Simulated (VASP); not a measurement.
# BiSb (R3m) in VASP: a series of runs

BiSb is run at these levels: r2SCAN; tasks: single point.

Program: VASP 6.6.1. These are calculated values, not measurements. Logs are shortened: lines on timing, memory, paths and dates and some standing lists are left out, and cuts for length are marked.

## (1) The cell of the first run

It takes space group R3m (No. 160, trigonal). Conventional cell: a = 4.586 Å, b = 4.586 Å, c = 11.925 Å, α = 90.00°, β = 90.00°, γ = 120.00°. Within 4.0 Å of Sb (site symmetry 3m) lie 6 Bi at 3.07 to 3.59 Å. Within 4.0 Å of Bi (site symmetry 3m) lie 6 Sb at 3.07 to 3.59 Å.

## (2) Single point, r2SCAN (strain +0.030 along x and y, +0.000 along z)

Input file POSCAR:

```
BiSb
1.0
    2.2930845071      1.3239129575      3.9751495700
   -2.2930845071      1.3239129575      3.9751495700
    0.0000000000     -2.6478259149      3.9751495700
Sb Bi
1 1
Direct
    0.7680311600      0.7680311600      0.7680311600
    0.2319674900      0.2319674900      0.2319674900
```

Input file INCAR.step1:

```
  PREC = Accurate
  ENCUT = 520
  ISMEAR = 0
  SIGMA = 0.03
  LREAL = False
  LASPH = True
  NELM = 60
  NBANDS = 17
  GGA = PE
  ALGO = Normal
  EDIFF = 1E-4
  LWAVE = True
  LCHARG = False
```

Input file INCAR.step2:

```
  PREC = Accurate
  ENCUT = 520
  EDIFF = 1E-7
  ISMEAR = 0
  SIGMA = 0.03
  LREAL = False
  LASPH = True
  NELM = 60
  ALGO = Normal
  ISIF = 2
  LWAVE = False
  LCHARG = False
  METAGGA = R2SCAN
  LMIXTAU = True
  NBANDS = 17
  ISTART = 1
```

Input file KPOINTS:

```
regular mesh
0
Gamma
  9 9 9
```

Potentials or basis: VASP PAW PBE potentials, release 64 (Sb, Bi_d).

Run with:

```
$ cat potpaw_PBE.64/Sb/POTCAR potpaw_PBE.64/Bi_d/POTCAR > POTCAR
$ cp INCAR.step1 INCAR
$ mpirun -np 1 vasp_std > vasp.out
$ cp INCAR.step2 INCAR
$ mpirun -np 1 vasp_std > vasp.out
```

OUTCAR:

```text
PREC = Accurate
   ENCUT = 520
   EDIFF = 1E-7
   ISMEAR = 0
   LREAL = False
   LASPH = True
   NELM = 60
   ISIF = 2
   METAGGA = R2SCAN
   ISTART = 1

 ion  position               nearest neighbor table
   1  0.768  0.768  0.768-   2 3.07   2 3.07   2 3.07   2 3.59   2 3.59   2 3.59
   2  0.232  0.232  0.232-   1 3.07   1 3.07   1 3.07   1 3.59   1 3.59   1 3.59

  LATTYP: Found a trigonal (rhomboedric) cell.
 ALAT       =     4.7762742990
 COS(alpha) =     0.5390099034

  Lattice vectors:

 A1 = (   2.2930845071,   1.3239129575,   3.9751495700)
 A2 = (  -2.2930845071,   1.3239129575,   3.9751495700)
 A3 = (   0.0000000000,  -2.6478259149,   3.9751495700)

Analysis of symmetry for initial positions (statically):
=====================================================================
 Subroutine PRICEL returns:
 Original cell was already a primitive cell.

 Routine SETGRP: Setting up the symmetry group for a
 trigonal (rhombohedral) supercell.

 Subroutine GETGRP returns: Found  6 space group operations
 (whereof  6 operations were pure point group operations)
 out of a pool of 12 trial point group operations.

The static configuration has the point symmetry C_3v.

Analysis of symmetry for dynamics (positions and initial velocities):
=====================================================================
 Subroutine PRICEL returns:
 Original cell was already a primitive cell.

 Routine SETGRP: Setting up the symmetry group for a
 trigonal (rhombohedral) supercell.

 Subroutine GETGRP returns: Found  6 space group operations
 (whereof  6 operations were pure point group operations)
 out of a pool of 12 trial point group operations.

The dynamic configuration has the point symmetry C_3v.

 Subroutine INISYM returns: Found  6 space group operations
 (whereof  6 operations are pure point group operations),
 and found     1 'primitive' translations

----------------------------------------------------------------------------------------

                                     Primitive cell

  volume of cell :      72.4076

  direct lattice vectors                    reciprocal lattice vectors
     2.293084507  1.323912957  3.975149570     0.218046914  0.125889444  0.083854287
    -2.293084507  1.323912957  3.975149570    -0.218046914  0.125889444  0.083854287
     0.000000000 -2.647825915  3.975149570     0.000000000 -0.251778889  0.083854287

  length of vectors
     4.776274299  4.776274299  4.776274299     0.265375489  0.265375489  0.265375489

  position of ions in fractional coordinates (direct lattice)
     0.768031160  0.768031160  0.768031160
     0.231967490  0.231967490  0.231967490

  ion indices of the primitive-cell ions
   primitive index   ion index
                 1           1
                 2           2

----------------------------------------------------------------------------------------

 KPOINTS: regular mesh

Automatic generation of k-mesh.
 Grid dimensions read from file:
 generate k-points for:    9    9    9

 Generating k-lattice:

  Cartesian coordinates                     Fractional coordinates (reciprocal lattice)
     0.024227435  0.013987716  0.009317143     0.111111111  0.000000000 -0.000000000
    -0.024227435  0.013987716  0.009317143     0.000000000  0.111111111 -0.000000000
     0.000000000 -0.027975432  0.009317143    -0.000000000 -0.000000000  0.111111111

  Length of vectors
     0.029486165  0.029486165  0.029486165

  Shift w.r.t. Gamma in fractional coordinates (k-lattice)
     0.000000000  0.000000000  0.000000000

 Subroutine IBZKPT returns following result:
 ===========================================

 Found     85 irreducible k-points:

 Following reciprocal coordinates:
            Coordinates               Weight
  0.000000  0.000000  0.000000      1.000000
  0.111111  0.000000  0.000000      6.000000
  0.222222 -0.000000  0.000000      6.000000
  0.333333  0.000000  0.000000      6.000000
  0.444444 -0.000000  0.000000      6.000000
  0.111111  0.111111  0.000000      6.000000
[... 16 lines left out ...]
 -0.333333  0.333333  0.000000      6.000000
  0.444444  0.444444  0.000000      6.000000
 [... further k-points ...]
   k-points           NKPTS =     85   k-points in BZ     NKDIM =     85   number of bands    NBANDS=     17
   number of dos      NEDOS =    301   number of ions     NIONS =      2
   total plane-waves  NPLWV =  46656
   dimension x,y,z NGX =    36 NGY =   36 NGZ =   36
   dimension x,y,z NGXF=    72 NGYF=   72 NGZF=   72
   ions per type =               1   1
   NGX,Y,Z   is equivalent  to a cutoff of  12.53, 12.53, 12.53 a.u.
   NGXF,Y,Z  is equivalent  to a cutoff of  25.06, 25.06, 25.06 a.u.
 SYSTEM =  unknown system
   PREC   = accura    normal or accurate (medium, high low for compatibility)
   ISTART =      1    job   : 0-new  1-cont  2-samecut
   ICHARG =      0    charge: 1-file 2-atom 10-const
   ISPIN  =      1    spin polarized calculation?
   LNONCOLLINEAR =      F non collinear calculations
   LSORBIT =      F    spin-orbit coupling
   LASPH  =      T    aspherical Exc in radial PAW
   ENCUT  =  520.0 eV  38.22 Ry    6.18 a.u.   8.88  8.88  8.88*2*pi/ulx,y,z
   NELM   =     60;   NELMIN=  2; NELMDL=  0     # of ELM steps
   EDIFF  = 0.1E-06   stopping-criterion for ELM
   LREAL  =      F    real-space projection
   EDIFFG = 0.1E-05   stopping-criterion for IOM
   NSW    =      0    number of steps for IOM
   IBRION =     -1    ionic relax: 0-MD 1-quasi-New 2-CG
   NFREE  =      0    steps in history (QN), initial steepest desc. (CG)
   ISIF   =      2    stress and relaxation
   ISYM   =      2    0-nonsym 1-usesym 2-fastsym
   POTIM  = 0.5000    time-step for ionic-motion
   TEBEG  =    0.0;   TEEND  =   0.0 temperature during run
   PSTRESS=    0.0 pullay stress
   NELECT =      20.0000    total number of electrons
   NUPDOWN=      -1.0000    fix difference up-down
   EMIN   =  10.00;   EMAX   =-10.00  energy-range for DOS
   EFERMI =   0.00;   METHOD = LEGACY
   ISMEAR =     0;   SIGMA  =   0.03  broadening in eV -4-tet -1-fermi 0-gaus
   EFERMI_NEDOS =   21; number of points for ismear=-14 and -15
   IALGO  =     38    algorithm
   IMIX   =      4    mixing-type and parameters
     AMIX     =   0.40;   BMIX     =  1.00
     AMIX_MAG =   1.60;   BMIX_MAG =  1.00
  volume/ion in A,a.u.               =      36.20       244.32
  Fermi-wavevector in a.u.,A,eV,Ry     =   1.066163  2.014755 15.465778  1.136703
  Thomas-Fermi vector in A             =   2.201738
   LORBIT       =      0    0 simple, 1 ext, 2 COOP (PROOUT), +10 PAW based schemes
   METAGGA = R2SCAN    functional components
   LHFCALC =     F    Hartree Fock is set to
   AEXX    =    0.0000 exact exchange contribution
   IVDW    =     0    specifies the selected vdW correction
   LEPSILON=     F    determine dielectric tensor
   LRPA    =     F    only Hartree local field effects (RPA)
 non-spin polarized calculation
 Gauss-broadening in eV      SIGMA  =   0.03
  energy-cutoff  :      520.00
  volume of cell :       72.41
 maximum number of plane-waves:      1982
   NGX = 17   NGY = 17   NGZ = 17

 number of electron      20.0000002 magnetization

 Free energy of the ion-electron system (eV)
  ---------------------------------------------------
  ext. energy  EPLUGINS =         0.00000000
  ---------------------------------------------------
  free energy    TOTEN  =       -84.18163403 eV

  energy without entropy =      -84.18163403  energy(sigma->0) =      -84.18163403

 E-fermi :   5.3913     XC(G=0):  -9.6140

 val. band max:        5.2412803255   @ k =   0.4444   0.3333   0.3333
 cond. band min:       5.6442835962   @ k =   0.4444  -0.0000   0.0000
 fundamental gap:      0.4030032707
 Fermi energy:         5.3912628979

 k-point     1 :       0.0000    0.0000    0.0000
  band No.  band energies     occupation
      1     -18.1006      2.00000
      2     -18.1006      2.00000
      3     -18.0859      2.00000
      4     -18.0859      2.00000
      5     -18.0845      2.00000
      6      -7.3908      2.00000
[... 9 lines left out ...]
     16      11.5323      0.00000
     17      12.5462      0.00000

 k-point     2 :       0.1111    0.0000    0.0000
  band No.  band energies     occupation
      1     -18.1012      2.00000
      2     -18.1002      2.00000
      3     -18.0859      2.00000
      4     -18.0857      2.00000
      5     -18.0838      2.00000
      6      -7.2803      2.00000
[... 9 lines left out ...]
     16      11.4838      0.00000
     17      13.2903      0.00000

 k-point     3 :       0.2222   -0.0000    0.0000
  band No.  band energies     occupation
      1     -18.1028      2.00000
      2     -18.0996      2.00000
      3     -18.0858      2.00000
      4     -18.0850      2.00000
      5     -18.0819      2.00000
      6      -6.9581      2.00000
[... 9 lines left out ...]
     16      12.0088      0.00000
     17      14.8782      0.00000

 k-point     4 :       0.3333    0.0000    0.0000
  band No.  band energies     occupation
      1     -18.1048      2.00000
      2     -18.0993      2.00000
      3     -18.0857      2.00000
      4     -18.0835      2.00000
      5     -18.0797      2.00000
      6      -6.4654      2.00000
[... 9 lines left out ...]
     16      13.0396      0.00000
     17      15.9620      0.00000

 k-point     5 :       0.4444   -0.0000    0.0000
  band No.  band energies     occupation
      1     -18.1060      2.00000
      2     -18.0995      2.00000
      3     -18.0856      2.00000
      4     -18.0824      2.00000
      5     -18.0783      2.00000
      6      -5.9623      2.00000
[... 9 lines left out ...]
     16      14.3874      0.00000
     17      14.7376      0.00000

 k-point     6 :       0.1111    0.1111    0.0000
  band No.  band energies     occupation
      1     -18.1017      2.00000
      2     -18.0999      2.00000
      3     -18.0862      2.00000
      4     -18.0852      2.00000
      5     -18.0836      2.00000
      6      -7.2520      2.00000
[... 9 lines left out ...]
     16      11.8625      0.00000
     17      12.8949      0.00000

 k-point     7 :       0.2222    0.1111    0.0000
  band No.  band energies     occupation
      1     -18.1029      2.00000
      2     -18.0994      2.00000
      3     -18.0863      2.00000
      4     -18.0845      2.00000
      5     -18.0821      2.00000
      6      -7.0104      2.00000
[... 9 lines left out ...]
     16      12.3011      0.00000
     17      13.7730      0.00000

 k-point     8 :       0.3333    0.1111    0.0000
  band No.  band energies     occupation
      1     -18.1043      2.00000
      2     -18.0995      2.00000
      3     -18.0858      2.00000
      4     -18.0837      2.00000
      5     -18.0800      2.00000
      6      -6.5824      2.00000
[... 9 lines left out ...]
     16      13.2306      0.00000
     17      15.2262      0.00000
[... 203 lines left out ...]
      1     -18.1050      2.00000
      2     -18.0992      2.00000
      3     -18.0855      2.00000
      4     -18.0835      2.00000
      5     -18.0791      2.00000
      6      -6.2944      2.00000
[... 9 lines left out ...]
     16      14.0015      0.00000
     17      15.0705      0.00000

 k-point    20 :       0.3333    0.3333    0.0000
  band No.  band energies     occupation
      1     -18.1085      2.00000
      2     -18.0964      2.00000
      3     -18.0884      2.00000
      4     -18.0809      2.00000
      5     -18.0779      2.00000
      6      -6.3101      2.00000
[... 9 lines left out ...]
     16      13.9654      0.00000
     17      14.9101      0.00000

 k-point    21 :       0.4444    0.3333    0.0000
  band No.  band energies     occupation
      1     -18.1092      2.00000
      2     -18.0964      2.00000
      3     -18.0882      2.00000
      4     -18.0803      2.00000
      5     -18.0768      2.00000
      6      -5.9892      2.00000
[... 9 lines left out ...]
     16      15.0119      0.00000
     17      15.6285      0.00000

 k-point    22 :      -0.4444    0.3333   -0.0000
  band No.  band energies     occupation
      1     -18.1083      2.00000
      2     -18.0976      2.00000
      3     -18.0868      2.00000
      4     -18.0809      2.00000
      5     -18.0766      2.00000
      6      -5.6809      2.00000
[... 9 lines left out ...]
     16      14.7813      0.00000
     17      16.4215      0.00000

 k-point    23 :      -0.3333    0.3333    0.0000
  band No.  band energies     occupation
      1     -18.1066      2.00000
      2     -18.0992      2.00000
      3     -18.0848      2.00000
      4     -18.0825      2.00000
      5     -18.0773      2.00000
      6      -5.5976      2.00000
[... 9 lines left out ...]
     16      13.8927      0.00000
     17      15.6539      0.00000

 k-point    24 :       0.4444    0.4444    0.0000
  band No.  band energies     occupation
      1     -18.1109      2.00000
      2     -18.0953      2.00000
      3     -18.0891      2.00000
      4     -18.0792      2.00000
      5     -18.0759      2.00000
      6      -5.8526      2.00000
[... 9 lines left out ...]
     16      14.8715      0.00000
     17      16.2813      0.00000

 [... further k-points ...]

------------------------ aborting loop because EDIFF is reached ----------------------------------------

  FORCE on cell =-STRESS in cart. coord.  units (eV):
  Direction    XX          YY          ZZ          XY          YZ          ZX
  --------------------------------------------------------------------------------------
  -------------------------------------------------------------------------------------
  Total       -1.5278223     -1.5278223     -0.8227496      0.0000000     -0.0000000      0.0000000
  in kB      -33.8064215    -33.8064215    -18.2051400      0.0000000     -0.0000000      0.0000000
  external PRESSURE =     -28.6059944 kB  Pullay stress =       0.0000000 kB

 VOLUME and BASIS-vectors are now :
 -----------------------------------------------------------------------------
  energy-cutoff  :      520.00
  volume of cell :       72.41
      direct lattice vectors                 reciprocal lattice vectors
     2.293084507  1.323912957  3.975149570     0.218046914  0.125889444  0.083854287
    -2.293084507  1.323912957  3.975149570    -0.218046914  0.125889444  0.083854287
     0.000000000 -2.647825915  3.975149570     0.000000000 -0.251778889  0.083854287

 POSITION                                       TOTAL-FORCE (eV/Angst)
 -----------------------------------------------------------------------------------
      0.00000      0.00000      9.15912         0.000000      0.000000      0.235641
      0.00000      0.00000      2.76632         0.000000     -0.000000     -0.235641
 -----------------------------------------------------------------------------------
    total drift:                               -0.000000      0.000000     -0.000071

  FREE ENERGIE OF THE ION-ELECTRON SYSTEM (eV)
  ---------------------------------------------------
  free  energy   TOTEN  =       -84.1816340319 eV

  energy  without entropy=      -84.1816340319  energy(sigma->0) =      -84.18163403
```

It took 3.2 min on 1 thread of Intel Xeon Platinum 8488C (Sapphire Rapids), shared host; peak memory 0.29 GiB.

What came out:

```yaml
Free_energy: -84.1816 eV
Pressure: -2.9 GPa
Largest_force: 0.236 eV/Å
Band_gap_on_the_k_mesh: 0.40 eV (least direct gap 0.65 eV)
```

Forces in eV/Å, atoms in the order of the input:
```
Sb   0.000  0.000  0.236
Bi   0.000  0.000 -0.236
```

Caveat: the cell differs from its parent crystal (strain +0.030 along x and y, +0.000 along z); the PAW data sets were made with another functional, which shifts forces and pressure a little; spin-orbit coupling is left out, which moves the levels of the heavy elements; an odd mesh through Γ misses points on the zone boundary, where band edges can lie.

## (3) Single point, r2SCAN (strain +0.030 along x and y, +0.030 along z)

Input file POSCAR:

```
BiSb
1.0
    2.2930845071      1.3239129575      4.0944040571
   -2.2930845071      1.3239129575      4.0944040571
    0.0000000000     -2.6478259149      4.0944040571
Sb Bi
1 1
Direct
    0.7680311600      0.7680311600      0.7680311600
    0.2319674900      0.2319674900      0.2319674900
```

Input file INCAR.step1:

```
SYSTEM = BiSb
PREC = Accurate ; ENCUT = 520
ISMEAR = 0 ; SIGMA = 0.03
LREAL = .False. ; LASPH = .True.
NELM = 100 ; NBANDS = 17
GGA = PE ; ALGO = Normal
EDIFF = 1E-4 ; LWAVE = .True.
LCHARG = .False.
```

Input file INCAR.step2:

```
SYSTEM = BiSb
PREC = Accurate ; ENCUT = 520
EDIFF = 1E-7 ; ISMEAR = 0
SIGMA = 0.03 ; LREAL = .False.
LASPH = .True. ; NELM = 100
ALGO = Normal ; ISIF = 2
LWAVE = .False. ; LCHARG = .False.
METAGGA = R2SCAN ; LMIXTAU = .True.
NBANDS = 17 ; ISTART = 1
```

Input file KPOINTS:

```
Automatic mesh
0
Gamma
  9 9 9
  0 0 0
```

Potentials or basis: VASP PAW PBE potentials, release 64 (Sb, Bi_d).

Run with:

```
$ cat potpaw_PBE.64/Sb/POTCAR potpaw_PBE.64/Bi_d/POTCAR > POTCAR
$ cp INCAR.step1 INCAR
$ mpirun -np 1 vasp_std > vasp.out
$ cp INCAR.step2 INCAR
$ mpirun -np 1 vasp_std > vasp.out
```

It took 3.1 min on 1 thread of Intel Xeon Platinum 8488C (Sapphire Rapids), shared host; peak memory 0.29 GiB.

Results (log left out):

| Quantity | Value |
| --- | --- |
| Free energy | -84.1482 eV |
| Pressure | -3.7 GPa |
| Largest force | 0.443 eV/Å |
| Band gap on the k mesh | 0.29 eV (least direct gap 0.63 eV) |

Forces in eV/Å, atoms in the order of the input:
```
Sb   0.000  0.000  0.443
Bi   0.000  0.000 -0.443
```

Stress tensor (GPa, compression positive):
```
-4.00  0.00  0.00
 0.00 -4.00  0.00
 0.00  0.00 -3.15
```

Levels at points of the mesh, in eV from the valence-band top:
```tsv
k point	band 8	band 9	band 10	band 11	band 12	band 13
(0.00, 0.00, 0.00)	-1.53	-1.22	-1.22	2.29	2.83	2.83
```

Caveat: the cell differs from its parent crystal (strain +0.030 along x and y, +0.030 along z); the cell stands under tension; the PAW data sets were made with another functional, which shifts forces and pressure a little; spin-orbit coupling is left out, which moves the levels of the heavy elements; an odd mesh through Γ misses points on the zone boundary, where band edges can lie.
